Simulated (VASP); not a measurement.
# Pa (I4/mmm) in VASP: single point with r2SCAN

Aim: the single point of Pa with r2SCAN.

All numbers are computed with VASP 6.6.1; they aren't measurements. Logs are shortened: lines on timing, memory, paths and dates and some standing lists are left out, and cuts for length are marked.

## (1) The cell of the first run

The structure is tetragonal, space group I4/mmm (No. 139). The conventional cell has a = 3.925 Å, b = 3.925 Å, c = 3.238 Å, α = 90.00°, β = 90.00°, γ = 90.00°. Within 4.2 Å of Pa (site symmetry 4/mmm) lie 14 Pa at 3.21 to 3.92 Å.

## (2) Single point, r2SCAN

POSCAR reads:

```
Pa
1.0
   -1.9625000000      1.9625000000      1.6190000000
    1.9625000000     -1.9625000000      1.6190000000
    1.9625000000      1.9625000000     -1.6190000000
Pa
1
Direct
    0.0000000000      0.0000000000      0.0000000000
```

INCAR.step1 reads:

```
PREC     = Accurate       # precision mode
ENCUT    = 800            # plane-wave cutoff, eV
ISMEAR   = -1             # smearing method
SIGMA    = 0.05           # smearing width, eV
LREAL    = F              # projectors in reciprocal space
LASPH    = T              # aspherical terms in the spheres
NELM     = 200            # most SCF steps
NBANDS   = 12             # bands
GGA      = PE             # functional
ALGO     = Normal         # electronic algorithm
EDIFF    = 1E-5           # SCF threshold, eV
LWAVE    = T              # write WAVECAR
LCHARG   = F              # write CHGCAR
GGA_COMPAT= F            
LMAXMIX  = 6              # l up to which the mixer works
```

INCAR.step2 reads:

```
PREC     = Accurate       # precision mode
ENCUT    = 800            # plane-wave cutoff, eV
EDIFF    = 1E-6           # SCF threshold, eV
ISMEAR   = -1             # smearing method
SIGMA    = 0.05           # smearing width, eV
LREAL    = F              # projectors in reciprocal space
LASPH    = T              # aspherical terms in the spheres
NELM     = 200            # most SCF steps
ALGO     = Normal         # electronic algorithm
ISIF     = 2              # what is computed and relaxed
LWAVE    = F              # write WAVECAR
LCHARG   = F              # write CHGCAR
METAGGA  = R2SCAN         # meta-GGA
LMIXTAU  = T            
NBANDS   = 12             # bands
ISTART   = 1            
GGA_COMPAT= F            
LMAXMIX  = 6              # l up to which the mixer works
```

KPOINTS reads:

```
regular mesh
0
Gamma
  18 18 18
```

Potentials or basis: VASP PAW PBE potentials, release 64 (Pa).

On the command line:

```console
cat potpaw_PBE.64/Pa/POTCAR > POTCAR
cp INCAR.step1 INCAR
mpirun -np 1 vasp_std > vasp.out
cp INCAR.step2 INCAR
mpirun -np 1 vasp_std > vasp.out
```

OUTCAR:

```text
PREC = Accurate
   ENCUT = 800
   EDIFF = 1E-6
   ISMEAR = -1
   LREAL = F
   LASPH = T
   NELM = 200
   ISIF = 2
   METAGGA = R2SCAN
   ISTART = 1

 ion  position               nearest neighbor table
   1  0.000  0.000  0.000-

  LATTYP: Found a body centered tetragonal cell.
 ALAT       =     3.9250000000
 C/A-ratio  =     0.8249681529

  Lattice vectors:

 A1 = (  -1.9625000000,   1.9625000000,   1.6190000000)
 A2 = (   1.9625000000,  -1.9625000000,   1.6190000000)
 A3 = (   1.9625000000,   1.9625000000,  -1.6190000000)

Analysis of symmetry for initial positions (statically):
=====================================================================
 Subroutine PRICEL returns:
 Original cell was already a primitive cell.

 Routine SETGRP: Setting up the symmetry group for a
 body centered tetragonal supercell.

 Subroutine GETGRP returns: Found 16 space group operations
 (whereof 16 operations were pure point group operations)
 out of a pool of 16 trial point group operations.

The static configuration has the point symmetry D_4h.

Analysis of symmetry for dynamics (positions and initial velocities):
=====================================================================
 Subroutine PRICEL returns:
 Original cell was already a primitive cell.

 Routine SETGRP: Setting up the symmetry group for a
 body centered tetragonal supercell.

 Subroutine GETGRP returns: Found 16 space group operations
 (whereof 16 operations were pure point group operations)
 out of a pool of 16 trial point group operations.

The dynamic configuration has the point symmetry D_4h.

 Subroutine INISYM returns: Found 16 space group operations
 (whereof 16 operations are pure point group operations),
 and found     1 'primitive' translations

----------------------------------------------------------------------------------------

                                     Primitive cell

  volume of cell :      24.9417

  direct lattice vectors                    reciprocal lattice vectors
    -1.962500000  1.962500000  1.619000000     0.000000000  0.254777070  0.308832613
     1.962500000 -1.962500000  1.619000000     0.254777070  0.000000000  0.308832613
     1.962500000  1.962500000 -1.619000000     0.254777070  0.254777070  0.000000000

  length of vectors
     3.213094070  3.213094070  3.213094070     0.400361010  0.400361010  0.360309188

  position of ions in fractional coordinates (direct lattice)
     0.000000000  0.000000000  0.000000000

  ion indices of the primitive-cell ions
   primitive index   ion index
                 1           1

----------------------------------------------------------------------------------------

 KPOINTS: regular mesh

Automatic generation of k-mesh.
 Grid dimensions read from file:
 generate k-points for:   18   18   18

 Generating k-lattice:

  Cartesian coordinates                     Fractional coordinates (reciprocal lattice)
     0.000000000  0.014154282  0.017157367     0.055555556  0.000000000  0.000000000
     0.014154282  0.000000000  0.017157367     0.000000000  0.055555556  0.000000000
     0.014154282  0.014154282  0.000000000     0.000000000  0.000000000  0.055555556

  Length of vectors
     0.022242278  0.022242278  0.020017177

  Shift w.r.t. Gamma in fractional coordinates (k-lattice)
     0.000000000  0.000000000  0.000000000

 Subroutine IBZKPT returns following result:
 ===========================================

 Found    480 irreducible k-points:

 Following reciprocal coordinates:
            Coordinates               Weight
  0.000000  0.000000  0.000000      1.000000
  0.055556  0.000000 -0.000000      8.000000
  0.111111  0.000000 -0.000000      8.000000
  0.166667  0.000000 -0.000000      8.000000
  0.222222  0.000000 -0.000000      8.000000
  0.277778  0.000000 -0.000000      8.000000
[... 16 lines left out ...]
 -0.277778  0.055556  0.000000     16.000000
 -0.222222  0.055556  0.000000     16.000000
 [... further k-points ...]
   k-points           NKPTS =    480   k-points in BZ     NKDIM =    480   number of bands    NBANDS=     12
   number of dos      NEDOS =    301   number of ions     NIONS =      1
   total plane-waves  NPLWV =  27000
   dimension x,y,z NGX =    30 NGY =   30 NGZ =   30
   dimension x,y,z NGXF=    60 NGYF=   60 NGZF=   60
   ions per type =               1
   NGX,Y,Z   is equivalent  to a cutoff of  15.52, 15.52, 15.52 a.u.
   NGXF,Y,Z  is equivalent  to a cutoff of  31.04, 31.04, 31.04 a.u.
 SYSTEM =  unknown system
   PREC   = accura    normal or accurate (medium, high low for compatibility)
   ISTART =      1    job   : 0-new  1-cont  2-samecut
   ICHARG =      0    charge: 1-file 2-atom 10-const
   ISPIN  =      1    spin polarized calculation?
   LNONCOLLINEAR =      F non collinear calculations
   LSORBIT =      F    spin-orbit coupling
   LASPH  =      T    aspherical Exc in radial PAW
   ENCUT  =  800.0 eV  58.80 Ry    7.67 a.u.   7.41  7.41  7.41*2*pi/ulx,y,z
   NELM   =    200;   NELMIN=  2; NELMDL=  0     # of ELM steps
   EDIFF  = 0.1E-05   stopping-criterion for ELM
   LREAL  =      F    real-space projection
   EDIFFG = 0.1E-04   stopping-criterion for IOM
   NSW    =      0    number of steps for IOM
   IBRION =     -1    ionic relax: 0-MD 1-quasi-New 2-CG
   NFREE  =      0    steps in history (QN), initial steepest desc. (CG)
   ISIF   =      2    stress and relaxation
   ISYM   =      2    0-nonsym 1-usesym 2-fastsym
   POTIM  = 0.5000    time-step for ionic-motion
   TEBEG  =    0.0;   TEEND  =   0.0 temperature during run
   PSTRESS=    0.0 pullay stress
   NELECT =      13.0000    total number of electrons
   NUPDOWN=      -1.0000    fix difference up-down
   EMIN   =  10.00;   EMAX   =-10.00  energy-range for DOS
   EFERMI =   0.00;   METHOD = LEGACY
   ISMEAR =    -1;   SIGMA  =   0.05  broadening in eV -4-tet -1-fermi 0-gaus
   EFERMI_NEDOS =   21; number of points for ismear=-14 and -15
   IALGO  =     38    algorithm
   IMIX   =      4    mixing-type and parameters
     AMIX     =   0.40;   BMIX     =  1.00
     AMIX_MAG =   1.60;   BMIX_MAG =  1.00
  volume/ion in A,a.u.               =      24.94       168.31
  Fermi-wavevector in a.u.,A,eV,Ry     =   1.317490  2.489695 23.616708  1.735779
  Thomas-Fermi vector in A             =   2.447527
   LORBIT       =      0    0 simple, 1 ext, 2 COOP (PROOUT), +10 PAW based schemes
   METAGGA = R2SCAN    functional components
   LHFCALC =     F    Hartree Fock is set to
   AEXX    =    0.0000 exact exchange contribution
   IVDW    =     0    specifies the selected vdW correction
   LEPSILON=     F    determine dielectric tensor
   LRPA    =     F    only Hartree local field effects (RPA)
 non-spin polarized calculation
  energy-cutoff  :      800.00
  volume of cell :       24.94
 maximum number of plane-waves:      1303
 NGX is ok and might be reduce to    30
   NGX = 15   NGY = 15   NGZ = 15

 number of electron      13.0000000 magnetization

 Free energy of the ion-electron system (eV)
  ---------------------------------------------------
  ext. energy  EPLUGINS =         0.00000000
  ---------------------------------------------------
  free energy    TOTEN  =       -76.86318170 eV

  energy without entropy =      -76.84569742  energy(sigma->0) =      -76.85443956

 E-fermi :  12.9433     XC(G=0): -13.2240

 val. band max:       12.9414080353   @ k =  -0.2778   0.3889   0.2222
 cond. band min:      12.9442640943   @ k =  -0.3333   0.3889   0.2222
 fundamental gap:      0.0028560590
 Fermi energy:        12.9432608146

 k-point     1 :       0.0000    0.0000    0.0000
  band No.  band energies     occupation
      1     -30.4125      2.00000
      2      -4.4638      2.00000
      3      -4.4638      2.00000
      4      -3.9821      2.00000
      5       8.0355      2.00000
      6      12.4799      1.99981
      7      12.4799      1.99981
      8      12.7877      1.91470
      9      13.6339      0.00000
     10      14.9777      0.00000
     11      14.9777      0.00000
     12      15.8487      0.00000

 k-point     2 :       0.0556    0.0000   -0.0000
  band No.  band energies     occupation
      1     -30.3946      2.00000
      2      -4.5406      2.00000
      3      -4.5058      2.00000
      4      -4.1001      2.00000
      5       8.2791      2.00000
      6      12.3732      1.99998
      7      12.4091      1.99995
      8      12.9002      1.40574
      9      13.6023      0.00000
     10      14.9340      0.00000
     11      14.9832      0.00000
     12      15.4985      0.00000

 k-point     3 :       0.1111    0.0000   -0.0000
  band No.  band energies     occupation
      1     -30.3424      2.00000
      2      -4.8765      2.00000
      3      -4.6247      2.00000
      4      -4.2942      2.00000
      5       8.9272      2.00000
      6      12.1688      2.00000
      7      12.2350      2.00000
      8      13.1089      0.07034
      9      13.5270      0.00002
     10      14.8474      0.00000
     11      15.0010      0.00000
     12      15.1394      0.00000
[... 286 lines left out ...]
 k-point    23 :      -0.2778    0.0556    0.0000
  band No.  band energies     occupation
      1     -30.1136      2.00000
      2      -6.5024      2.00000
      3      -5.1524      2.00000
      4      -4.5766      2.00000
      5      10.2447      2.00000
      6      11.6487      2.00000
      7      12.6807      1.98957
      8      13.4501      0.00008
      9      13.8034      0.00000
     10      14.5420      0.00000
     11      14.7831      0.00000
     12      15.1243      0.00000

 k-point    24 :      -0.2222    0.0556    0.0000
  band No.  band energies     occupation
      1     -30.2182      2.00000
      2      -5.8463      2.00000
      3      -4.9069      2.00000
      4      -4.4502      2.00000
      5      10.0895      2.00000
      6      11.8711      2.00000
      7      12.1202      2.00000
      8      13.5065      0.00003
      9      13.6369      0.00000
     10      14.6670      0.00000
     11      14.8093      0.00000
     12      15.1152      0.00000

 [... further k-points ...]

------------------------ aborting loop because EDIFF is reached ----------------------------------------

  FORCE on cell =-STRESS in cart. coord.  units (eV):
  Direction    XX          YY          ZZ          XY          YZ          ZX
  --------------------------------------------------------------------------------------
  -------------------------------------------------------------------------------------
  Total       -0.0239405     -0.0239405     -0.6114122      0.0000000     -0.0000000      0.0000000
  in kB       -1.5378639     -1.5378639    -39.2752095      0.0000000     -0.0000000      0.0000000
  external PRESSURE =     -14.1169791 kB  Pullay stress =       0.0000000 kB

 VOLUME and BASIS-vectors are now :
 -----------------------------------------------------------------------------
  energy-cutoff  :      800.00
  volume of cell :       24.94
      direct lattice vectors                 reciprocal lattice vectors
    -1.962500000  1.962500000  1.619000000     0.000000000  0.254777070  0.308832613
     1.962500000 -1.962500000  1.619000000     0.254777070  0.000000000  0.308832613
     1.962500000  1.962500000 -1.619000000     0.254777070  0.254777070  0.000000000

 POSITION                                       TOTAL-FORCE (eV/Angst)
 -----------------------------------------------------------------------------------
      0.00000      0.00000      0.00000        -0.000000      0.000000      0.000000
 -----------------------------------------------------------------------------------
    total drift:                               -0.000000     -0.000000     -0.000000

  FREE ENERGIE OF THE ION-ELECTRON SYSTEM (eV)
  ---------------------------------------------------
  free  energy   TOTEN  =       -76.8631817006 eV

  energy  without entropy=      -76.8456974156  energy(sigma->0) =      -76.85443956
```

Run time: 29 min. Hardware: 1 thread of Intel Xeon 8259CL, shared host; peak memory 0.47 GiB.

Results:

```yaml
Free_energy: -76.8632 eV
Pressure: -1.4 GPa
Band_gap_on_the_k_mesh: zero (an odd number of electrons rules out a gap without spin polarisation)
```

Stress tensor (GPa, compression positive):
```
-0.15  0.00  0.00
 0.00 -0.15  0.00
 0.00  0.00 -3.93
```

Levels at points of the mesh, in eV from the Fermi level:
```tsv
k point	band 3	band 4	band 5	band 6	band 7	band 8	band 9	band 10
(0.00, 0.00, 0.00)	-17.41	-16.93	-4.91	-0.46	-0.46	-0.16	0.69	2.03
(0.50, 0.00, 0.00)	-18.64	-17.82	-3.82	-2.11	0.11	1.04	1.20	1.91
(0.50, 0.50, 0.00)	-17.77	-17.16	-3.29	-0.59	0.28	1.23	1.38	2.00
(0.50, 0.50, 0.50)	-20.34	-18.68	-4.39	-3.68	0.70	1.23	1.23	1.67
```

Caveat: the PAW data sets were made with another functional, which shifts forces and pressure a little; spin-orbit coupling is left out, which moves the levels of the heavy elements.
